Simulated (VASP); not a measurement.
# GdTl3 (Pm-3m) in VASP: single point with PBEsol

Aim: the single point of GdTl3 with PBEsol.

All numbers are computed with VASP 6.6.1; they aren't measurements. Logs are shortened: lines on timing, memory, paths and dates and some standing lists are left out, and cuts for length are marked.

## 1. The cell of the first run

It takes space group Pm-3m (No. 221, cubic). Conventional cell: a = 4.747 Å, b = 4.747 Å, c = 4.747 Å, α = 90.00°, β = 90.00°, γ = 90.00°. Gd (site symmetry m-3m) has 12 Tl at 3.36 Å within 4.4 Å. Within 4.4 Å of Tl (site symmetry 4/mmm) lie 4 Gd at 3.36 Å and 8 Tl at 3.36 Å.

## 2. Single point, PBEsol, collinear spin, antiferromagnetic start

INCAR reads:

```
SYSTEM = GdTl3
PREC     = Accurate       ! precision mode
ENCUT    = 520            ! plane-wave cutoff, eV
EDIFF    = 1E-7           ! SCF threshold, eV
ISMEAR   = -1             ! smearing method
SIGMA    = 0.1            ! smearing width, eV
LREAL    = .False.        ! projectors in reciprocal space
LASPH    = .True.         ! aspherical terms in the spheres
NELM     = 150            ! most SCF steps
ALGO     = Normal         ! electronic algorithm
ISIF     = 2              ! what is computed and relaxed
LWAVE    = .False.        ! write WAVECAR
LCHARG   = .False.        ! write CHGCAR
ISPIN    = 2              ! spin polarisation
MAGMOM   = 7 -7 0 0 0 0 0 0 ! initial moments
LORBIT   = 11             ! projections on sites
LMAXMIX  = 6              ! l up to which the mixer works
GGA      = PS             ! functional
NBANDS   = 71             ! bands
```

KPOINTS reads:

```
Automatic mesh
0
Gamma
  4 4 4
  0 0 0
```

POSCAR reads:

```
GdTl3
1.0
    4.7465598600      4.7465598600      0.0000000000
    0.0000000000      4.7465598600      4.7465598600
    4.7465598600      0.0000000000      4.7465598600
Gd Tl
2 6
Direct
    0.0000000000      0.0000000000      0.0000000000
    0.5000000000      0.5000000000      0.5000000000
    0.0000000000      0.5000000000      0.0000000000
    0.5000000000      0.0000000000      0.5000000000
    0.0000000000      0.0000000000      0.5000000000
    0.5000000000      0.5000000000      0.0000000000
    0.0000000000      0.5000000000      0.5000000000
    0.5000000000      0.0000000000      0.0000000000
```

Potentials or basis: VASP PAW PBE potentials, release 64 (Gd, Tl_d).

On the command line:

```
$ cat potpaw_PBE.64/Gd/POTCAR potpaw_PBE.64/Tl_d/POTCAR > POTCAR
$ mpirun -np 1 vasp_std > vasp.out
```

OUTCAR:

```text
SYSTEM = GdTl3
   PREC = Accurate
   ENCUT = 520
   EDIFF = 1E-7
   ISMEAR = -1
   LREAL = .False.
   LASPH = .True.
   NELM = 150
   ISIF = 2
   ISPIN = 2
   LORBIT = 11
   GGA = PS

 ion  position               nearest neighbor table
   1  0.000  0.000  0.000-   3 3.36   5 3.36   8 3.36   4 3.36   5 3.36   7 3.36   3 3.36   6 3.36
                             7 3.36   4 3.36   6 3.36   8 3.36
   2  0.500  0.500  0.500-   4 3.36   6 3.36   7 3.36   3 3.36   6 3.36   8 3.36   4 3.36   5 3.36
                             8 3.36   3 3.36   5 3.36   7 3.36
   3  0.000  0.500  0.000-   1 3.36   6 3.36   7 3.36   2 3.36   5 3.36   7 3.36   1 3.36   5 3.36
                             8 3.36   2 3.36   6 3.36   8 3.36
   4  0.500  0.000  0.500-   2 3.36   5 3.36   8 3.36   1 3.36   6 3.36   8 3.36   2 3.36   6 3.36
                             7 3.36   1 3.36   5 3.36   7 3.36
   5  0.000  0.000  0.500-   1 3.36   4 3.36   7 3.36   1 3.36   3 3.36   8 3.36   2 3.36   3 3.36
                             7 3.36   2 3.36   4 3.36   8 3.36
   6  0.500  0.500  0.000-   2 3.36   3 3.36   8 3.36   2 3.36   4 3.36   7 3.36   1 3.36   4 3.36
                             8 3.36   1 3.36   3 3.36   7 3.36
   7  0.000  0.500  0.500-   2 3.36   3 3.36   5 3.36   1 3.36   3 3.36   6 3.36   1 3.36   4 3.36
                             5 3.36   2 3.36   4 3.36   6 3.36
   8  0.500  0.000  0.000-   1 3.36   4 3.36   6 3.36   2 3.36   4 3.36   5 3.36   2 3.36   3 3.36
                             6 3.36   1 3.36   3 3.36   5 3.36

  LATTYP: Found a face centered cubic cell.
 ALAT       =     9.4931197200

  Lattice vectors:

 A1 = (   4.7465598600,   4.7465598600,   0.0000000000)
 A2 = (   0.0000000000,   4.7465598600,   4.7465598600)
 A3 = (   4.7465598600,   0.0000000000,   4.7465598600)

Analysis of symmetry for initial positions (statically):
=====================================================================
 Subroutine PRICEL returns following result:

  LATTYP: Found a simple cubic cell.
 ALAT       =     4.7465598600
[... 12 lines left out ...]
 Subroutine GETGRP returns: Found 48 space group operations
 (whereof 48 operations were pure point group operations)
 out of a pool of 48 trial point group operations.

The static configuration has the point symmetry O_h .

Analysis of symmetry for dynamics (positions and initial velocities):
=====================================================================
 Subroutine PRICEL returns following result:

  LATTYP: Found a simple cubic cell.
 ALAT       =     4.7465598600
[... 12 lines left out ...]
 Subroutine GETGRP returns: Found 48 space group operations
 (whereof 48 operations were pure point group operations)
 out of a pool of 48 trial point group operations.

The dynamic configuration has the point symmetry O_h .

Analysis of structural, dynamic, and magnetic symmetry:
=====================================================================
 Subroutine PRICEL returns following result:

  LATTYP: Found a simple cubic cell.
 ALAT       =     4.7465598600
[... 12 lines left out ...]
 Subroutine GETGRP returns: Found 48 space group operations
 (whereof 48 operations were pure point group operations)
 out of a pool of 48 trial point group operations.

The overall configuration has the point symmetry O_h .

 Subroutine INISYM returns: Found 48 space group operations
 (whereof 48 operations are pure point group operations),
 and found     2 'primitive' translations

----------------------------------------------------------------------------------------

                                     Primitive cell

  volume of cell :     106.9392

  direct lattice vectors                    reciprocal lattice vectors
     0.000000000  0.000000000 -4.746559860     0.000000000  0.000000000 -0.210678898
     0.000000000  4.746559860  0.000000000     0.000000000  0.210678898  0.000000000
     4.746559860  0.000000000  0.000000000     0.210678898  0.000000000  0.000000000

  length of vectors
     4.746559860  4.746559860  4.746559860     0.210678898  0.210678898  0.210678898

  position of ions in fractional coordinates (direct lattice)
     0.000000000  0.000000000  0.000000000
     0.500000000  0.500000000  0.000000000
     0.500000000  0.000000000  0.500000000
     0.000000000  0.500000000  0.500000000

  ion indices of the primitive-cell ions
   primitive index   ion index
                 1           1
                 2           3
                 3           5
                 4           8

----------------------------------------------------------------------------------------

[... 50 lines left out ...]
   ENCUT  =  520.0 eV  38.22 Ry    6.18 a.u.  12.48 12.48 12.48*2*pi/ulx,y,z
   NELM   =    150;   NELMIN=  2; NELMDL= -5     # of ELM steps
   EDIFF  = 0.1E-06   stopping-criterion for ELM
   LREAL  =      F    real-space projection
   EDIFFG = 0.1E-05   stopping-criterion for IOM
   NSW    =      0    number of steps for IOM
   IBRION =     -1    ionic relax: 0-MD 1-quasi-New 2-CG
   NFREE  =      0    steps in history (QN), initial steepest desc. (CG)
   ISIF   =      2    stress and relaxation
   ISYM   =      2    0-nonsym 1-usesym 2-fastsym
   POTIM  = 0.5000    time-step for ionic-motion
   TEBEG  =    0.0;   TEEND  =   0.0 temperature during run
   PSTRESS=    0.0 pullay stress
   NELECT =     114.0000    total number of electrons
   NUPDOWN=      -1.0000    fix difference up-down
   EMIN   =  10.00;   EMAX   =-10.00  energy-range for DOS
   EFERMI =   0.00;   METHOD = LEGACY
   ISMEAR =    -1;   SIGMA  =   0.10  broadening in eV -4-tet -1-fermi 0-gaus
   EFERMI_NEDOS =   21; number of points for ismear=-14 and -15
   IALGO  =     38    algorithm
   IMIX   =      4    mixing-type and parameters
     AMIX     =   0.40;   BMIX     =  1.00
     AMIX_MAG =   1.60;   BMIX_MAG =  1.00
  volume/ion in A,a.u.               =      26.73       180.42
  Fermi-wavevector in a.u.,A,eV,Ry     =   1.327356  2.508340 23.971758  1.761875
  Thomas-Fermi vector in A             =   2.456675
   LORBIT       =     11    0 simple, 1 ext, 2 COOP (PROOUT), +10 PAW based schemes
   GGA     = PS    functional components
   LHFCALC =     F    Hartree Fock is set to
   AEXX    =    0.0000 exact exchange contribution
   IVDW    =     0    specifies the selected vdW correction
   LEPSILON=     F    determine dielectric tensor
   LRPA    =     F    only Hartree local field effects (RPA)
 spin polarized calculation
  energy-cutoff  :      520.00
  volume of cell :      213.88
 maximum number of plane-waves:      5780
 NGX is ok and might be reduce to    50
   NGX = 25   NGY = 25   NGZ = 25

 number of electron     114.0000007 magnetization       0.0000000

 number of electron     114.0000007 magnetization      -0.0000000

 Free energy of the ion-electron system (eV)
  ---------------------------------------------------
  ext. energy  EPLUGINS =         0.00000000
  ---------------------------------------------------
  free energy    TOTEN  =       -42.51496648 eV

  energy without entropy =      -42.27356115  energy(sigma->0) =      -42.39426382

 E-fermi :   6.3650     XC(G=0): -10.8256

 val. band max:        6.3279101923   @ k =   0.5000   0.2500   0.0000
 cond. band min:       6.4361517454   @ k =   0.5000   0.2500   0.0000
 fundamental gap:      0.1082415530
 Fermi energy:         6.3650017341

 spin component 1

 k-point     1 :       0.0000    0.0000    0.0000
  band No.  band energies     occupation
      1     -38.9080      1.00000
      2     -35.8077      1.00000
      3     -16.3471      1.00000
      4     -16.3471      1.00000
      5     -16.3470      1.00000
      6     -14.1314      1.00000
[... 565 lines left out ...]
     68       7.4532      0.00002
     69       8.7427      0.00000
 Fermi energy:         6.3650017341

 spin component 2

 k-point     1 :       0.0000    0.0000    0.0000
  band No.  band energies     occupation
      1     -38.9080      1.00000
      2     -35.8077      1.00000
      3     -16.3471      1.00000
      4     -16.3471      1.00000
      5     -16.3470      1.00000
      6     -14.1314      1.00000
[... 565 lines left out ...]
     68       7.4532      0.00002
     69       8.7427      0.00000
 [bands above 69 left out]

------------------------ aborting loop because EDIFF is reached ----------------------------------------

  FORCE on cell =-STRESS in cart. coord.  units (eV):
  Direction    XX          YY          ZZ          XY          YZ          ZX
  --------------------------------------------------------------------------------------
  -------------------------------------------------------------------------------------
  Total       -1.9296736     -1.9296736     -1.9296736      0.0000000      0.0000000      0.0000000
  in kB      -14.4553151    -14.4553151    -14.4553151      0.0000000      0.0000000      0.0000000
  external PRESSURE =     -14.4553151 kB  Pullay stress =       0.0000000 kB

 VOLUME and BASIS-vectors are now :
 -----------------------------------------------------------------------------
  energy-cutoff  :      520.00
  volume of cell :      213.88
      direct lattice vectors                 reciprocal lattice vectors
     4.746559860  4.746559860  0.000000000     0.105339449  0.105339449 -0.105339449
     0.000000000  4.746559860  4.746559860    -0.105339449  0.105339449  0.105339449
     4.746559860  0.000000000  4.746559860     0.105339449 -0.105339449  0.105339449

 POSITION                                       TOTAL-FORCE (eV/Angst)
 -----------------------------------------------------------------------------------
      0.00000      0.00000      0.00000         0.000000     -0.000000      0.000000
      4.74656      4.74656      4.74656        -0.000000      0.000000     -0.000000
      0.00000      2.37328      2.37328        -0.000000     -0.000000     -0.000000
      4.74656      2.37328      2.37328        -0.000000      0.000000     -0.000000
      2.37328      0.00000      2.37328         0.000000      0.000000      0.000000
      2.37328      4.74656      2.37328         0.000000     -0.000000     -0.000000
      2.37328      2.37328      4.74656        -0.000000     -0.000000     -0.000000
      2.37328      2.37328      0.00000         0.000000     -0.000000      0.000000
 -----------------------------------------------------------------------------------
    total drift:                                0.000000      0.000000      0.000000

  FREE ENERGIE OF THE ION-ELECTRON SYSTEM (eV)
  ---------------------------------------------------
  free  energy   TOTEN  =       -42.5149664848 eV

  energy  without entropy=      -42.2735611465  energy(sigma->0) =      -42.39426382

 total charge

# of ion       s       p       d       f       tot
--------------------------------------------------
    1        2.022   5.570   0.521   7.066  15.179
    2        2.022   5.570   0.521   7.066  15.179
    3        1.103   0.548   9.624   0.000  11.275
    4        1.103   0.548   9.624   0.000  11.275
    5        1.103   0.548   9.624   0.000  11.275
    6        1.103   0.548   9.624   0.000  11.275
    7        1.103   0.548   9.624   0.000  11.275
    8        1.103   0.548   9.624   0.000  11.275
--------------------------------------------------
tot         10.662  14.430  58.785  14.133  98.009

 magnetization (x)

# of ion       s       p       d       f       tot
--------------------------------------------------
    1       -0.001  -0.070   0.106   6.730   6.765
    2        0.001   0.070  -0.106  -6.730  -6.765
    3        0.000   0.000   0.000   0.000   0.000
    4        0.000   0.000   0.000   0.000   0.000
    5        0.000   0.000   0.000   0.000   0.000
    6        0.000   0.000   0.000   0.000   0.000
    7        0.000   0.000   0.000   0.000   0.000
    8        0.000   0.000   0.000   0.000   0.000
--------------------------------------------------
tot          0.000   0.000   0.000   0.000   0.000
```

Wall time 52 min (1 thread of Intel Xeon 8259CL, shared host); peak memory 0.58 GiB.

What came out:

```
Free energy                                           : -42.5150 eV
Pressure                                              : -1.4 GPa
Band gap on the k mesh                                : zero (filled and empty bands overlap)
Net moment                                            : 0.00 μB per cell
Site moments                                          : Gd +6.76, -6.76; Tl +0.00 μB
Valence electrons inside the program's atomic spheres : Gd 15.18; Tl 11.28
```

Levels at points of the mesh, in eV from the Fermi level:
Spin up:
```
           k point  band 55  band 56  band 57  band 58  band 59  band 60
(0.00, 0.00, 0.00)    -1.94    -1.22    -1.22    -1.22     0.46     0.46
(0.50, 0.00, 0.00)    -0.76    -0.56    -0.56     0.48     0.49     0.49
(0.50, 0.50, 0.00)    -0.63    -0.06    -0.06     0.45     0.45     0.52
```
Spin down:
```csv
k point,band 53,band 54,band 55,band 56,band 57,band 58,band 59,band 60,band 61,band 62
"(0.00, 0.00, 0.00)",-1.94,-1.94,-1.94,-1.22,-1.22,-1.22,0.46,0.46,0.46,0.59
"(0.50, 0.00, 0.00)",-2.66,-0.76,-0.76,-0.56,-0.56,0.48,0.49,0.49,0.49,0.58
"(0.50, 0.50, 0.00)",-1.13,-1.13,-0.63,-0.06,-0.06,0.45,0.45,0.52,0.52,0.53
```

Caveat: the antiferromagnetic order is the one typed at the start, and another may lie lower; the PAW data sets were made with another functional, which shifts forces and pressure a little; spin-orbit coupling is left out, which moves the levels of the heavy elements; semilocal functionals describe open f shells poorly, which spoils levels, moments and volumes. The state reached can hang on the start; a lower one may exist.

The gap in the log of VASP goes by the Fermi energy; the results here count the filled bands.